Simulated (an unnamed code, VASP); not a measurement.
# Cross-check of CO2 between VASP and the unnamed code, part 2 of 2

Aim: how closely do two programs agree when they are given the same cell, functional and k mesh? The cell is taken from a series of runs on this material, whose earlier steps may have relaxed, scaled, displaced or heated it; both programs get it as it stands.

VASP 6.6.1 and the unnamed code.

So far. Step 2 (VASP: single point, HSE06): The run ends at a pressure of -0.74 GPa, with forces up to 0.73 eV/Å.

## (3) the unnamed code: single point, HSE06

Level of this step: the unnamed code beside VASP: Kohn-Sham DFT, plane waves, HSE06 (unnamed code).

The unnamed code runs on its PAW soft_1 files.

The same cell, functional and mesh now go to the unnamed code, which takes its cutoff from its data sets.

File input.yaml:

```yaml
crystal:
  lattice:
    - [5.4695879136, 0.0, 0.0]
    - [0.0, 5.49707328, 0.0]
    - [0.0, 0.0, 5.49707328]
  atoms:
    - { symbol: C, position: [0.0, 0.0, 0.0] }
    - { symbol: C, position: [0.5, 0.0, 0.5] }
    - { symbol: C, position: [0.5, 0.5, 0.0] }
    - { symbol: C, position: [0.0, 0.5, 0.5] }
    - { symbol: O, position: [0.12332035, 0.1231213537, 0.1220969537] }
    - { symbol: O, position: [0.37667965, 0.8768786463, 0.6220969537] }
    - { symbol: O, position: [0.62332035, 0.3768786463, 0.8779030463] }
    - { symbol: O, position: [0.87667965, 0.6231213537, 0.3779030463] }
    - { symbol: O, position: [0.87667965, 0.8768786463, 0.8779030463] }
    - { symbol: O, position: [0.62332035, 0.1231213537, 0.3779030463] }
    - { symbol: O, position: [0.37667965, 0.6231213537, 0.1220969537] }
    - { symbol: O, position: [0.12332035, 0.3768786463, 0.6220969537] }
kpoints:
  mp_grid: { grid: [2, 2, 2] }
  band_path:
    path:
      - [0.0, 0.0, 0.0]
      - [0.0, 0.5, 0.0]
      - [0.5, 0.5, 0.0]
      - [0.5, 0.5, 0.5]
      - [0.5, 0.0, 0.0]
    npoints: 1
hamiltonian:
  xc: hse06
  pseudopotentials: { kind: paw, paw: { folder: soft_1 } }
scf:
  occupations: { method: fixed }
  n_extra_bands: 8
output:
  eigenvalues: true
  write_density: true
  write_potential: true
  elf: true
  volumetric_format: npy
```

Run with:

```console
dft run input.yaml --threads 3 --pin off --max-ram 92160MiB --backend cuda --events-out ev --progress --plain --runs-dir out --devices 1 --max-vram 13GiB
```

Numbers of over 12 decimals in the logs are rounded to 6 here.

Log:

```text
scf.n_extra_bands = 8 over 32 filled bands (N_el = 64.0): the run solves 40 bands
exact exchange: scf.exx.singularity resolves to wigner_seitz, which cuts the screened interaction at the faces of the exchange supercell's Wigner-Seitz cell, so that each pair interacts once, at the shortest of its separations (the periodic images that this leaves out come, for a point-like exchange hole, to about 0.002 eV on a filled level). The cut falls within the interaction's reach, and what an exchange supercel [...]
GPUs: using 1 of 1 available (devices: 1).
Engine: dft, x86_64-unknown-linux-gnu
Pseudopotentials: kind: paw
Pseudopotential: C, paw, valence charge 4, recommended cutoff 420 eV (normal), soft_1/C.paw
Pseudopotential: O, paw, valence charge 6, recommended cutoff 420 eV (normal), soft_1/O.paw
Functional definition: HSE06
  parameter a = 0.25
  parameter omega = 0.11/bohr
  exchange = pbe_x - a*pbe_x_sr(omega) + a*exact_x_sr(omega)
  correlation = pbe_c
davidson cushion auto → on  (no smearing: the cushion is to keep the highest requested band from converging to the state above it; pin scf.eigensolver.cushion to override)
device memory: the entry about to start is reckoned to put 2.3 GiB on a device that reports 58.4 GiB free (of which the cap on the GPU budget leaves the run 13.0 GiB)
GPU FFT provider: cuFFT
GPU libraries: cuBLAS 13.8.2, cuFFT 12.4.0, cuSOLVER 12.3.4
Crystal: 12 atoms, lattice volume = 165.279 Å³
Basis set: ecut = 420 eV, 3223 PW (Γ)
Bands: 40, of which v1, the nominal top of the filled ones, is band 32 counted from 1 (31 counted from 0)
Symmetry: 8 space group operations
Space group: Pbca (ITA 61), of the structure as read, at distance tolerance 5.5e-5 Å
k-points: 8
Non-local potential: C, projectors of the file, l = 0: 2, l = 1: 2, l = 2: 1
Non-local potential: O, projectors of the file, l = 0: 2, l = 1: 2, l = 2: 1
PAW form: soft (Blöchl's): semilocal exchange-correlation on the pseudo side does not see the compensation charge
PAW frozen core: C, regenerated for the run's functional, and the local potential with it (the file was generated under x = pbe(κ = 0.804, μ = 0.219515), c = pbe(β = 0.066725))
PAW frozen core: O, regenerated for the run's functional, and the local potential with it (the file was generated under x = pbe(κ = 0.804, μ = 0.219515), c = pbe(β = 0.066725))
PAW one-centre angular grid: C, 110 points (default); XC on 64 Gauss nodes
PAW one-centre angular grid: O, 110 points (default); XC on 96 Gauss nodes
Initial density: superposition of atomic densities (chi_scale 0.1, normalization cell, long waves kept (reshape's long-wave potential 0.02 eV rms))
Initial wavefunctions: pseudopotential atomic-orbital guess
GPU buffer pool allocated for 64000 grid points (all kernels)
GPU transforms: local potential and band sums: pruned to the plane-wave sphere, on 40×40×40
Functional: x = pbe(κ = 0.804, μ = 0.219515), c = pbe(β = 0.066725), warm-up for x = pbe(κ = 0.804, μ = 0.219515) + 0.25 (exact − pbe) at short range (hse, ω = 0.207870 Å⁻¹), c = pbe(β = 0.066725); HSE06 as pw.x's `hse` composes it (authors' and Libxc's form: `xc: wpbeh`)
SCF iter   1: F=—  HF=-5542.909038 eV  |F-HF|=—  |Δ(HF+E_count)|=         —  Δρ=9.99e-2  dr2=1.19e1  ethr=1.00e-1  ⟨swp⟩=3.1  Hψ=1091  notcnv=0
preconditioner: auto → none  [insulator: Δε(μ)=7.872 eV  Ē_g=15.966 eV  n_scr=32 (ndim 8)  ℏωp=23.1 eV  f_vac=0.062]
SCF iter   2: F=—  HF=-5539.977451 eV  |F-HF|=—  |Δ(HF+E_count)|=    2.93e0  Δρ=5.01e-2  dr2=2.07e0  ethr=1.87e-2  ⟨swp⟩=3.4  Hψ=941  notcnv=0
SCF iter   3: F=—  HF=-5539.559428 eV  |F-HF|=—  |Δ(HF+E_count)|=   4.18e-1  Δρ=1.99e-2  dr2=3.85e-1  ethr=3.23e-3  ⟨swp⟩=3.0  Hψ=785  notcnv=0
SCF iter   4: F=—  HF=-5539.536301 eV  |F-HF|=—  |Δ(HF+E_count)|=   2.31e-2  Δρ=8.97e-3  dr2=7.39e-2  ethr=6.01e-4  ⟨swp⟩=2.0  Hψ=704  notcnv=0
iter 5 solved again at ethr=6.93e-6 eV; its pass at ethr=1.15e-4 eV (dr2=4.44e-3 eV) is discarded
SCF iter   5: F=-5539.528481 eV  HF=-5539.530795 eV  |F-HF|=2.31e-3  |Δ(HF+E_count)|=   5.51e-3  Δρ=1.89e-3  dr2=4.30e-3  ethr=6.93e-6  ⟨swp⟩=3.0  Hψ=1459  notcnv=0
SCF 1 stopped early in 5 iterations: F = -5539.528481 eV  dr2 = 4.30e-3
  greatest PAW one-centre occupation: 0.882 electrons in one spin orbital (limit 2), on the O atom at site 11 (counted from 0), in its partial waves of l = 0
device memory: the entry about to start is reckoned to put 2.9 GiB on a device that reports 57.4 GiB free (of which the cap on the GPU budget leaves the run 13.0 GiB)
GPU FFT provider: cuFFT
GPU libraries: cuBLAS 13.8.2, cuFFT 12.4.0, cuSOLVER 12.3.4
Initial density: handed on by an earlier stage of this run
Initial wavefunctions: those handed on with the density
GPU buffer pool allocated for 64000 grid points (all kernels)
GPU transforms: local potential and band sums: pruned to the plane-wave sphere, on 40×40×40
Functional: x = pbe(κ = 0.804, μ = 0.219515) + 0.25 (exact − pbe) at short range (hse, ω = 0.207870 Å⁻¹), c = pbe(β = 0.066725); HSE06 as pw.x's `hse` composes it (authors' and Libxc's form: `xc: wpbeh`)
Exchange kernel: α = 0.2500, screened, ω = 0.2079 Å⁻¹, Wigner–Seitz truncation, v(0) = 947.2429 eV·Å³, q-mesh 2×2×2, nearest image of the exchange supercell L = 10.94 Å, pair-density grid 30×30×30, without the augmentation charges, whose exchange is taken in its separable form by FFT convolution over the k-point mesh (sized by the pseudopotential files, 40×40×40 at the most), smooth part of the exact exchange by density-matrix convolution in up to 1.33 GiB of GPU memory as planned if the GPU has room (build and FFT work areas not counted)
Frozen-core exchange: fock
SCF iter   1: F=—  HF=-5537.068664 eV  |F-HF|=—  |Δ(HF+E_count)|=         —  Δρ=1.27e-2  dr2=2.55e-1  ethr=6.71e-5  ⟨swp⟩=5.6  Hψ=1424  notcnv=0
preconditioner: auto → none  [insulator: Δε(μ)=8.648 eV  Ē_g=18.230 eV  n_scr=32 (ndim 8)  ℏωp=23.1 eV  f_vac=0.125]
SCF iter   2: F=—  HF=-5536.990742 eV  |F-HF|=—  |Δ(HF+E_count)|=   7.79e-2  Δρ=1.67e-3  dr2=6.38e-3  ethr=6.71e-5  ⟨swp⟩=4.0  Hψ=1055  notcnv=0
SCF iter   3: F=—  HF=-5537.018328 eV  |F-HF|=—  |Δ(HF+E_count)|=   2.76e-2  Δρ=1.55e-3  dr2=3.26e-3  ethr=5.33e-6  ⟨swp⟩=4.0  Hψ=1069  notcnv=0
SCF iter   4: F=—  HF=-5537.017182 eV  |F-HF|=—  |Δ(HF+E_count)|=   1.15e-3  Δρ=2.34e-4  dr2=9.82e-5  ethr=4.94e-6  ⟨swp⟩=3.0  Hψ=767  notcnv=0
SCF iter   5: F=—  HF=-5537.017659 eV  |F-HF|=—  |Δ(HF+E_count)|=   4.77e-4  Δρ=1.55e-4  dr2=3.87e-5  ethr=5.49e-8  ⟨swp⟩=4.4  Hψ=1230  notcnv=0
SCF iter   6: F=-5537.017646 eV  HF=-5537.017646 eV  |F-HF|=1.35e-7  |Δ(HF+E_count)|=   1.27e-5  Δρ=1.79e-5  dr2=2.57e-6  ethr=5.49e-8  ⟨swp⟩=3.0  Hψ=804  notcnv=0
SCF 2 stopped early in 6 iterations: F = -5537.017646 eV  dr2 = 2.57e-6
  greatest PAW one-centre occupation: 0.885 electrons in one spin orbital (limit 2), on the O atom at site 10 (counted from 0), in its partial waves of l = 0
hybrid outer 1: dexx = +3.166e-2 eV, tail = 6.65e-5 eV
GPU FFT provider: cuFFT
GPU libraries: cuBLAS 13.8.2, cuFFT 12.4.0, cuSOLVER 12.3.4
GPU buffer pool allocated for 64000 grid points (all kernels)
GPU transforms: local potential and band sums: pruned to the plane-wave sphere, on 40×40×40
Exchange kernel: α = 0.2500, screened, ω = 0.2079 Å⁻¹, Wigner–Seitz truncation, v(0) = 947.2429 eV·Å³, q-mesh 2×2×2, nearest image of the exchange supercell L = 10.94 Å, pair-density grid 30×30×30, without the augmentation charges, whose exchange is taken in its separable form by FFT convolution over the k-point mesh (sized by the pseudopotential files, 40×40×40 at the most), smooth part of the exact exchange by density-matrix convolution in up to 1.33 GiB of GPU memory as planned if the GPU has room (build and FFT work areas not counted)
Frozen-core exchange: fock
SCF iter   1: F=—  HF=-5537.017992 eV  |F-HF|=—  |Δ(HF+E_count)|=         —  Δρ=6.23e-5  dr2=2.73e-6  ethr=5.20e-7  ⟨swp⟩=3.8  Hψ=784  notcnv=0
preconditioner: auto → none  [insulator: Δε(μ)=8.615 eV  Ē_g=18.156 eV  n_scr=32 (ndim 8)  ℏωp=23.1 eV  f_vac=0.134]
SCF iter   2: F=—  HF=-5537.017992 eV  |F-HF|=—  |Δ(HF+E_count)|=   8.54e-7  Δρ=2.21e-5  dr2=3.35e-7  ethr=3.62e-9  ⟨swp⟩=4.0  Hψ=1180  notcnv=0
SCF iter   3: F=—  HF=-5537.017993 eV  |F-HF|=—  |Δ(HF+E_count)|=   7.00e-7  Δρ=1.71e-5  dr2=1.92e-7  ethr=4.27e-10  ⟨swp⟩=5.1  Hψ=1114  notcnv=0
iter 4 solved again at ethr=1.69e-12 eV; its pass at ethr=2.93e-10 eV (dr2=1.08e-9 eV) is discarded
SCF iter   4: F=-5537.017993 eV  HF=-5537.017993 eV  |F-HF|=9.05e-10  |Δ(HF+E_count)|=   9.34e-8  Δρ=1.41e-6  dr2=1.63e-9  ethr=1.69e-12  ⟨swp⟩=3.6  Hψ=1831  notcnv=0
SCF 3 converged in 4 iterations: F = -5537.017993 eV  dr2 = 1.63e-9
hybrid outer 2: dexx = +9.758e-7 eV, tail = 2.76e-8 eV, Δε = 9.29e-4 eV (about 2.05e-5 eV left of the loop's levels)
device memory: the entry about to start is reckoned to put 0.9 GiB on a device that reports 64.7 GiB free (of which the cap on the GPU budget leaves the run 13.0 GiB)
NSCF: frozen V_eff on 5 k-points
hybrid SCF converged: 2 outer / 10 inner (+5 warm-up), last move |dexx| = 9.76e-7 eV, tail = 2.76e-8 eV
Stability not checked: this state was not tested for a lower state beside it, because the functional holds exact exchange (a hybrid, or Hartree-Fock), whose exchange loop this test does not read (fock_operator; see scf.lower_state_search)
Free energy (F): -5537.017993 eV
Frozen-core exchange: fock
Harris-Foulkes:  -5537.017993 eV  (|F-HF|=9.05e-10)
Internal energy: -5537.017993 eV  (E = F + TS)
E sigma→0 (E₀):  -5537.017993 eV
Fermi energy:    -2.844456 eV
--- Per-component energies (eV) ---
  E_band       = -687.182322
  E_kinetic    = 1685.208447
  E_local      = -4570.778889  (includes V_loc(G=0)·N_el)
  E_nonlocal   = 507.677739
  E_hartree    = 1565.838944
  E_xc         = -598.472164
  E_vxc        = -748.592658  (∫ρ·V_xc dr)
  E_exx        = -187.924412  (= α·E_x^exact, valence–valence)
  E_paw        = -1659.160765  (= ΣΔE_a)
  E_vpaw       = -316.532215  (= ΣTr[D̂ρ^β])
  E_aug_tail   = 0.006095  (compensation charges beyond the density's cutoff)
  E_ewald      = -2279.130836
  E_core_change = -0.282151  (= ΣΔE_core)
  E_smearing   = -0.000000  (= −TS)
  E_closure    = 0.000000  (closes the sum)
  Σ components = -5537.017993   (vs F -5537.017993, Δ=0.00e0)
--- Band table (eV; the first three rows and the last of 8) ---
  k-point 0: bands = [... 28 lower, -3.0934, -3.0915, -2.8568, -2.8445, 5.7709, 7.0850, 7.0926, 7.0975, ... 4 higher]
  k-point 1: bands = [... 28 lower, -3.2228, -3.2228, -2.9376, -2.9376, 7.0169, 7.0169, 7.2683, 7.2683, ... 4 higher]
  k-point 2: bands = [... 28 lower, -3.2229, -3.2229, -2.9411, -2.9411, 7.0067, 7.0067, 7.2756, 7.2756, ... 4 higher]
  k-point 7: bands = [... 28 lower, -3.2384, -3.2384, -3.2384, -3.2384, 7.0082, 7.0082, 7.0082, 7.0082, ... 4 higher]
```

The job ended after 18 s (1 × NVIDIA H100 80GB HBM3 (shared by up to 6 runs) with 3 threads of AMD EPYC 7R13 (Zen 3), shared host; peak memory 1.1 GiB).

## (4) Comparison

Known differences besides the potentials themselves: exact exchange at q = 0 is treated differently, which shows on coarse meshes; VASP keeps PBE cores, the unnamed code makes them for the functional; fixed occupations in the unnamed code, narrow Gaussian smearing in VASP; the cutoff is 420 eV in the unnamed code and 520 eV in VASP; VASP takes a coarser grid for exact exchange (PRECFOCK = Fast). Total energies have different zeros and are not compared.

The two programs side by side:

| quantity | unnamed code | VASP | difference |
| --- | --- | --- | --- |
| gap on the k mesh (eV) | 8.615 | 8.595 | +0.020 |

A gap on the mesh is an upper bound, since the band edges may lie between its points.

## (5) Results

| Item | Value |
| --- | --- |
| difference in gap on the k mesh (single point, HSE06) | 0.020 eV |

In words: The difference in gap on the k mesh is 0.020 eV (single point, HSE06), within the 0.08 eV picked in this series as the mark of a large difference. How closely two codes agree says nothing of how well the functional describes the real material.

[Lines on the potential files, build, host, timing and source positions are cut from VASP's logs without a mark.]

[Logs are printed without paths, hosts, clocks, repeated set-up lines and the standing remarks that a program may print on its own settings, such as how far it seeks lower states.]

[Hosts, paths, dates, database ids (printed as entryN), source tags and the programs' standing remarks are cut or masked in the printed files.]

[VASP runs that did not converge can be left out without a line of their own.]
